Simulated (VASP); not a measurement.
# Quasiparticle energies of SnS2 in VASP, part 2 of 3

Aim: the quasiparticle gap of SnS2, and what it costs to get it. The cell is of the CdI2 type, one of the forms listed for this formula. The start joins lattice constants measured in a paper with the fractional positions of a database entry.

VASP 6.6.1, plane waves and PAW; the level of theory is named at each step.

So far. Step 2 (Relaxation): At PBE, with these data sets, the largest force is down to 0.0023 eV/Å.

## Step 3: Ground state, k-mesh 3×3×2

This step: PBE; plane waves and PAW (Sn_d_GW, S_GW) (VASP 6.6.1).

The orbitals come from a self-consistent PBE run with a tight EDIFF and a narrow smearing. KPOINTS_OPT adds the bands along a path, which shows whether the mesh holds the band edges.

The input, INCAR:

```
SYSTEM = SnS2
PREC = Accurate
ENCUT = 300
EDIFF = 1E-08
NELM = 100
ISMEAR = 0
SIGMA = 0.01
LREAL = .FALSE.
ALGO = Normal
GGA = PE
NBANDS = 19
LORBIT = 11
LWAVE = .TRUE.
LCHARG = .FALSE.
KPAR = 2
```

The input, POSCAR:

```
SnS2
1.0
    3.6456000000      0.0000000000      0.0000000000
   -1.8228000000      3.1571820000      0.0000000000
    0.0000000000      0.0000000000      5.8934000000
Sn S
1 2
Direct
    0.0000000000      0.0000000000      0.0000000000
    0.3333333300      0.6666666700      0.2521773074
    0.6666666700      0.3333333300      0.7478226926
```

The input, KPOINTS:

```
Automatic mesh
0
Gamma
3 3 2
0 0 0
```

The input, KPOINTS_OPT:

```
Line mode
12
Line-mode
Reciprocal
  0.00000000   0.00000000   0.00000000 GAMMA
  0.50000000   0.00000000   0.00000000 M

  0.50000000   0.00000000   0.00000000 M
  0.33333333   0.33333333   0.00000000 K

  0.33333333   0.33333333   0.00000000 K
  0.00000000   0.00000000   0.00000000 GAMMA

  0.00000000   0.00000000   0.00000000 GAMMA
  0.00000000   0.00000000   0.50000000 A

  0.00000000   0.00000000   0.50000000 A
  0.50000000   0.00000000   0.50000000 L

  0.50000000   0.00000000   0.50000000 L
  0.33333333   0.33333333   0.50000000 H

  0.33333333   0.33333333   0.50000000 H
  0.00000000   0.00000000   0.50000000 A

  0.50000000   0.00000000   0.50000000 L
  0.50000000   0.00000000   0.00000000 M

  0.33333333   0.33333333   0.00000000 K
  0.33333333   0.33333333   0.50000000 H
```

The projector-augmented-wave data sets are Sn_d_GW and S_GW (PBE family, release 64).

Launch:

```sh
mpirun -np 8 vasp_std
```

The program printed:

```text
[banner, memory and clock lines left out]
running    8 mpi-ranks, on    1 nodes
 distrk:  each k-point on    4 cores,    2 groups
 distr:  one band on    1 cores,    4 groups

 POSCAR found type information on POSCAR SnS
 POSCAR found :  2 types and       3 ions
 [... a notice as in an earlier step ...]

 LDA part: xc-table for (Slater+PW92), standard interpolation
|                                                                             |
|           W    W    AA    RRRRR   N    N  II  N    N   GGGG   !!!           |
|           W    W   A  A   R    R  NN   N  II  NN   N  G    G  !!!           |
|           W    W  A    A  R    R  N N  N  II  N N  N  G       !!!           |
|           W WW W  AAAAAA  RRRRR   N  N N  II  N  N N  G  GGG   !            |
|           WW  WW  A    A  R   R   N   NN  II  N   NN  G    G                |
|           W    W  A    A  R    R  N    N  II  N    N   GGGG   !!!           |
|                                                                             |
|     The number of bands has been changed from the values supplied in        |
|     The orbitals not found in the WAVECAR file will be initialized with     |
|     random numbers, which is usually adequate. For correlated               |
|     calculations, however, you should redo the groundstate calculation.     |
|     I found NBANDS = 19. Now, NBANDS = 20.                                  |
|                                                                             |

 POSCAR, INCAR and KPOINTS ok, starting setup
 FFT: planning ... GRIDC
 FFT: planning ... GRID_SOFT
 FFT: planning ... GRID
 WAVECAR not read
 entering main loop
       N       E                     dE             d eps       ncg     rms          rms(c)
DAV:   1     0.146919277057E+03    0.14692E+03   -0.86776E+03   340   0.355E+03
DAV:   2    -0.112815602857E+01   -0.14805E+03   -0.14080E+03   408   0.643E+02
DAV:   3    -0.130799957530E+02   -0.11952E+02   -0.11911E+02   376   0.978E+01
DAV:   4    -0.133426852782E+02   -0.26269E+00   -0.26234E+00   392   0.121E+01
DAV:   5    -0.133771167552E+02   -0.34431E-01   -0.34427E-01   404   0.420E+00    0.878E+00
DAV:   6    -0.128282449607E+02    0.54887E+00   -0.10317E+00   400   0.302E+01    0.547E+00
DAV:   7    -0.127919903799E+02    0.36255E-01   -0.28146E-01   352   0.610E+00    0.223E+00
DAV:   8    -0.127935636819E+02   -0.15733E-02   -0.32032E-02   336   0.440E+00    0.153E-01
DAV:   9    -0.127931268718E+02    0.43681E-03   -0.52740E-03   344   0.172E+00    0.826E-02
DAV:  10    -0.127932904220E+02   -0.16355E-03   -0.89900E-04   408   0.266E-01    0.310E-02
DAV:  11    -0.127932867145E+02    0.37075E-05   -0.80566E-05   376   0.761E-02    0.108E-02
DAV:  12    -0.127932972615E+02   -0.10547E-04   -0.15120E-05   280   0.423E-02    0.400E-03
DAV:  13    -0.127932973091E+02   -0.47583E-07   -0.17487E-06   384   0.228E-02    0.171E-03
DAV:  14    -0.127932973031E+02    0.60631E-08   -0.28959E-07   276   0.442E-03    0.312E-04
DAV:  15    -0.127932972913E+02    0.11793E-07   -0.36692E-08   336   0.295E-03    0.103E-04
DAV:  16    -0.127932972851E+02    0.61818E-08   -0.33423E-09   200   0.506E-04
   1 F= -.12793297E+02 E0= -.12793297E+02  d E =-.371876E-21
 Start KPOINTS_OPT (optional k-point list driver)
k-point batch [1-6\108]
       N       E                     dE             ncg
DAV:   1    -0.185874627784E+03   -0.75033E+03      364
DAV:   2    -0.101404769643E+04   -0.82817E+03      416
DAV:   3    -0.107831011261E+04   -0.64262E+02      384
DAV:   4    -0.107981634666E+04   -0.15062E+01      336
DAV:   5    -0.108002706032E+04   -0.21071E+00      416
DAV:   6    -0.108003067120E+04   -0.36109E-02      320
DAV:   7    -0.108003079698E+04   -0.12578E-03      428
DAV:   8    -0.108003079964E+04   -0.26550E-05      312
DAV:   9    -0.108003079982E+04   -0.18857E-06      432
DAV:  10    -0.108003079983E+04   -0.38740E-08      260
[...]
k-point batch [103-108\108]
       N       E                     dE             ncg
DAV:   1    -0.353208401653E+03   -0.47383E+04      368
DAV:   2    -0.111144768105E+04   -0.75824E+03      392
DAV:   3    -0.116563643364E+04   -0.54189E+02      376
DAV:   4    -0.116686333896E+04   -0.12269E+01      376
DAV:   5    -0.116698384953E+04   -0.12051E+00      384
DAV:   6    -0.116698667310E+04   -0.28236E-02      392
DAV:   7    -0.116698672779E+04   -0.54698E-04      356
DAV:   8    -0.116698672879E+04   -0.99621E-06      384
DAV:   9    -0.116698672883E+04   -0.36993E-07      372
DAV:  10    -0.116698672883E+04   -0.29536E-09      280
 writing wavefunctions
```

Wall time 12 s (8 MPI ranks of AMD EPYC 7R43, shared host); peak memory 0.8 GiB; 93 s of CPU time.

From OUTCAR (step 3):

```text
The static configuration has the point symmetry D_3d.

 Found      6 irreducible k-points:

   k-points           NKPTS =      6   k-points in BZ     NKDIM =      6   number of bands    NBANDS=     20

   dimension x,y,z NGX =    24 NGY =   24 NGZ =   36
   dimension x,y,z NGXF=    48 NGYF=   48 NGZF=   72

   ENCUT  =  300.0 eV  22.05 Ry    4.70 a.u.   5.15  5.15  8.32*2*pi/ulx,y,z

   NELECT =      26.0000    total number of electrons

 E-fermi :   3.8805

 k-point     1 :       0.0000    0.0000    0.0000
  band No.  band energies     occupation
    ...
      9       3.2336      2.00000
     10       3.2336      2.00000
     11       3.5023      2.00000
     12       3.5023      2.00000
     13       3.8162      2.00000
     14       5.7162      0.00000
     15       7.4942      0.00000
     16       9.2474      0.00000
     17       9.2474      0.00000
     18      12.6818      0.00000
    ...

 k-point     2 :       0.3333   -0.0000    0.0000
  band No.  band energies     occupation
    ...
      9      -0.1117      2.00000
     10       1.1182      2.00000
     11       1.6490      2.00000
     12       3.3414      2.00000
     13       3.6444      2.00000
     14       5.9271      0.00000
     15       8.4765      0.00000
     16       9.9530      0.00000
     17      10.1100      0.00000
     18      10.9383      0.00000
    ...

  Total        2.1209687      2.1209684      0.2153145      0.0000000      0.0000000     -0.0000000
  in kB       50.0968341     50.0968273      5.0856838      0.0000000      0.0000000     -0.0000000
  external PRESSURE =      35.0931151 kB  Pullay stress =       0.0000000 kB

  energy-cutoff  :      300.00
  volume of cell :       67.83
      direct lattice vectors                 reciprocal lattice vectors
     3.645600000  0.000000000  0.000000000     0.274303270  0.158369077  0.000000000
    -1.822800000  3.157182000  0.000000000     0.000000000  0.316738154  0.000000000
     0.000000000  0.000000000  5.893400000     0.000000000  0.000000000  0.169681338

 POSITION                                       TOTAL-FORCE (eV/Angst)
 -----------------------------------------------------------------------------------
      0.00000      0.00000      0.00000         0.000000      0.000000      0.000000
     -0.00000      2.10479      1.48618        -0.000000      0.000000     -0.062378
      1.82280      1.05239      4.40722         0.000000     -0.000000      0.062378
 -----------------------------------------------------------------------------------
    total drift:                                0.000000      0.000000      0.000000

  FREE ENERGIE OF THE ION-ELECTRON SYSTEM (eV)
  ---------------------------------------------------
  free  energy   TOTEN  =       -12.7932972851 eV

  energy  without entropy=      -12.7932972851  energy(sigma->0) =      -12.79329729

 total charge
# of ion       s       p       d       f       tot
--------------------------------------------------
    1        0.966   0.975  10.233   0.052  12.227
    2        1.358   2.330   0.029   0.000   3.717
    3        1.358   2.330   0.029   0.000   3.717
--------------------------------------------------
tot          3.683   5.635  10.291   0.052  19.661

[... 2 parts as in an earlier step ...]

[... 7 further parts left out ...]
```

This step gave:

```yaml
free_energy_toten: -12.79 eV
fermi_energy: 3.881 eV
pressure: 3.509 GPa
least_gap_on_mesh_and_path: 1.359 eV
least_direct_gap_on_mesh_and_path: 1.865 eV
```

The highest empty bands on the path are converged less tightly, to about 0.1 eV. Electronic bands along the path, in eV, zero at the valence-band top; v1 is the highest filled band, c1 the lowest empty one:

| point | v4 | v3 | v2 | v1 | c1 | c2 | c3 | c4 |
| --- | --- | --- | --- | --- | --- | --- | --- | --- |
| Γ | -0.61 | -0.34 | -0.34 | -0.03 | 1.87 | 3.65 | 5.40 | 5.40 |
| 0.45 of the way | -1.98 | -1.71 | -0.15 | -0.12 | 2.68 | 4.59 | 6.05 | 6.05 |
| M | -2.78 | -2.51 | -1.08 | -0.28 | 1.69 | 4.42 | 5.88 | 6.01 |
| 0.45 of the way | -3.07 | -2.73 | -1.12 | -1.08 | 2.01 | 5.55 | 5.96 | 6.61 |
| K | -3.54 | -3.21 | -1.45 | -1.45 | 1.92 | 6.83 | 6.83 | 7.66 |
| 0.55 of the way | -3.03 | -1.11 | -1.00 | -0.11 | 2.80 | 5.47 | 5.53 | 6.30 |
| Γ | -0.61 | -0.34 | -0.34 | -0.03 | 1.87 | 3.65 | 5.40 | 5.40 |
| 0.55 of the way | -0.67 | -0.67 | -0.25 | -0.25 | 2.67 | 3.70 | 5.25 | 5.25 |
| A | -0.70 | -0.70 | -0.20 | -0.20 | 3.07 | 3.72 | 5.14 | 5.14 |
| 0.45 of the way | -1.58 | -1.56 | -1.36 | -0.36 | 2.43 | 5.09 | 6.22 | 6.22 |
| L | -2.34 | -1.83 | -0.76 | -0.65 | 1.42 | 4.62 | 5.44 | 6.33 |
| 0.45 of the way | -3.29 | -2.48 | -0.59 | -0.43 | 2.18 | 5.03 | 5.91 | 6.09 |
| H | -4.07 | -3.60 | -0.36 | -0.36 | 2.97 | 5.23 | 5.23 | 6.96 |
| 0.45 of the way | -2.78 | -1.91 | -0.80 | -0.78 | 2.68 | 5.33 | 6.26 | 6.32 |
| A | -0.70 | -0.70 | -0.20 | -0.20 | 3.07 | 3.72 | 5.14 | 5.14 |
| jump to L | -2.34 | -1.83 | -0.76 | -0.65 | 1.42 | 4.62 | 5.44 | 6.33 |
| 0.45 of the way | -2.42 | -2.32 | -0.72 | -0.49 | 1.38 | 4.55 | 6.10 | 6.38 |
| M | -2.78 | -2.51 | -1.08 | -0.28 | 1.69 | 4.42 | 5.88 | 6.01 |
| jump to K | -3.54 | -3.21 | -1.45 | -1.45 | 1.92 | 6.83 | 6.83 | 7.66 |
| 0.45 of the way | -3.81 | -3.38 | -0.97 | -0.97 | 2.34 | 6.08 | 6.08 | 7.38 |
| H | -4.07 | -3.60 | -0.36 | -0.36 | 2.97 | 5.23 | 5.23 | 6.96 |

Of the projections kept (Sn, S), the largest for each band there; the rest of the weight can lie on other orbitals:

```
point      v4      v3      v2      v1       c1       c2       c3       c4
    Γ  S 0.79  S 0.89  S 0.89  S 0.90   S 0.52  Sn 0.60  Sn 0.73  Sn 0.73
    M  S 0.78  S 0.68  S 0.86  S 0.90  Sn 0.51  Sn 0.56   S 0.63  Sn 0.59
    K  S 0.68  S 0.64  S 0.90  S 0.90   S 0.51   S 0.61   S 0.61  Sn 0.51
    Γ  S 0.79  S 0.89  S 0.89  S 0.90   S 0.52  Sn 0.60  Sn 0.73  Sn 0.73
    A  S 0.81  S 0.81  S 0.89  S 0.89   S 0.54  Sn 0.62  Sn 0.75  Sn 0.75
    L  S 0.67  S 0.76  S 0.88  S 0.91  Sn 0.51   S 0.63  Sn 0.62   S 0.51
```

The cell has a gap of 1.36 eV on mesh and path and a pressure of +3.5 GPa, which holds the misfit of the given cell and coordinates with this functional, and any error of cutoff, mesh and data sets. Spin-orbit coupling is left out, which can shift or reorder these edges. Forces of up to 0.062 eV/Å remain in these settings.

## Step 4: Empty bands, k-mesh 3×3×2

ALGO = Exact makes the empty bands from the converged ground state in one step. LOPTICS writes the k-derivatives of the orbitals (WAVEDER), which give the long-wavelength limit of the screening.

The input, INCAR:

```
SYSTEM = SnS2
PREC = Accurate
ENCUT = 300
ISMEAR = 0
SIGMA = 0.01
LREAL = .FALSE.
GGA = PE
NBANDS = 160
ALGO = Exact
NELM = 1
LWAVE = .TRUE.
LCHARG = .FALSE.
LOPTICS = .TRUE.
NEDOS = 1000
CSHIFT = 0.1
```

POSCAR is that of step 3.

KPOINTS is that of step 3.

Launch:

```sh
mpirun -np 8 vasp_std
```

The program printed:

```text
[banner, memory and clock lines left out]
running    8 mpi-ranks, on    1 nodes
 distrk:  each k-point on    8 cores,    1 groups
 distr:  one band on    1 cores,    8 groups

 POSCAR found type information on POSCAR SnS
 POSCAR found :  2 types and       3 ions
 [... a notice as in an earlier step ...]

 LDA part: xc-table for (Slater+PW92), standard interpolation
 found WAVECAR, reading the header
  number of bands has changed, file:    20 present:   160
  trying to continue reading WAVECAR, but it might fail
 POSCAR, INCAR and KPOINTS ok, starting setup
 FFT: planning ... GRIDC
 FFT: planning ... GRID_SOFT
 FFT: planning ... GRID
 reading WAVECAR
 random initialization beyond band           20
 the WAVECAR file was read successfully
 initial charge from wavefunction
 entering main loop
       N       E                     dE             d eps       ncg     rms          rms(c)
DIA:   1    -0.127932972989E+02   -0.12793E+02    0.00000E+00     0   0.000E+00
   1 F= -.12793297E+02 E0= -.12793297E+02  d E =-.974787E-51
 writing wavefunctions
 optical routines
 imaginary and real dielectric function
 recalculating local potential from charge density
 direction            1
 direction            2
 direction            3
```

Wall time 5.4 s (8 MPI ranks); peak memory 0.82 GiB; 36 s of CPU time.

From OUTCAR (step 4):

```text
The static configuration has the point symmetry D_3d.

 Found      6 irreducible k-points:

   k-points           NKPTS =      6   k-points in BZ     NKDIM =      6   number of bands    NBANDS=    160

   NELECT =      26.0000    total number of electrons

 E-fermi :   3.9208

 k-point     2 :       0.3333   -0.0000    0.0000
  band No.  band energies     occupation
    ...
      9      -0.1117      2.00000
     10       1.1182      2.00000
     11       1.6490      2.00000
     12       3.3414      2.00000
     13       3.6444      2.00000
     14       5.9272      0.00000
     15       8.4765      0.00000
     16       9.9530      0.00000
     17      10.1100      0.00000
     18      10.9383      0.00000
    ...

 k-point     5 :       0.3333   -0.0000    0.5000
  band No.  band energies     occupation
    ...
      9      -0.2037      2.00000
     10       1.8130      2.00000
     11       2.0387      2.00000
     12       2.7605      2.00000
     13       3.3230      2.00000
     14       5.6752      0.00000
     15       8.7698      0.00000
     16       9.8330      0.00000
     17      10.5164      0.00000
     18      10.6551      0.00000
    ...

  Total        2.1208583      2.1208580      0.2151493      0.0000000      0.0000000      0.0000000
  in kB       50.0942273     50.0942206      5.0817809      0.0000000      0.0000000      0.0000000
  external PRESSURE =      35.0900763 kB  Pullay stress =       0.0000000 kB

 POSITION                                       TOTAL-FORCE (eV/Angst)
 -----------------------------------------------------------------------------------
      0.00000      0.00000      0.00000        -0.000000      0.000000      0.000000
     -0.00000      2.10479      1.48618         0.000000      0.000000     -0.062402
      1.82280      1.05239      4.40722        -0.000000      0.000000      0.062402
 -----------------------------------------------------------------------------------
    total drift:                                0.000000      0.000000      0.000000

  FREE ENERGIE OF THE ION-ELECTRON SYSTEM (eV)
  ---------------------------------------------------
  free  energy   TOTEN  =       -12.7932972989 eV

  energy  without entropy=      -12.7932972989  energy(sigma->0) =      -12.79329730

 plasma frequency squared (from intraband transitions) (eV^2)
  --------------------------------------------------------------------------------------
       0.000       0.000       0.000
       0.000       0.000       0.000
       0.000       0.000       0.000

[... 12 parts as in an earlier step ...]
```

The gap is read on the k-mesh alone, so it is an upper bound where the band edges lie off the mesh.

A gap read on the k-mesh alone can miss the band edges.

This step gave:

```
gap on the k-mesh              : 1.859 eV
least direct gap on the k-mesh : 1.9 eV
```

WAVECAR now holds 160 bands for 26 electrons. Its independent-particle dielectric tensor has xx, yy, zz = 14.7, 14.7, 9.7 on this mesh, which isn't tested for convergence in mesh or bands and lacks local fields.

(Part 2 of 3 ends here.)

[Lines on the potential files, build, host, timing and source positions are cut from VASP's logs without a mark.]

[Logs are printed without paths, hosts, clocks, repeated set-up lines and the standing remarks that a program may print on its own settings, such as how far it seeks lower states.]

[Hosts, paths, dates, database ids (printed as entryN), source tags and the programs' standing remarks are cut or masked in the printed files.]

[Pressures printed for these runs are not shown converged in the cutoff: they can be off by several GPa and have the wrong sign.]

[In band tables of VASP the shares of atoms and orbitals are scaled to a sum of 1 inside the atoms' spheres.]
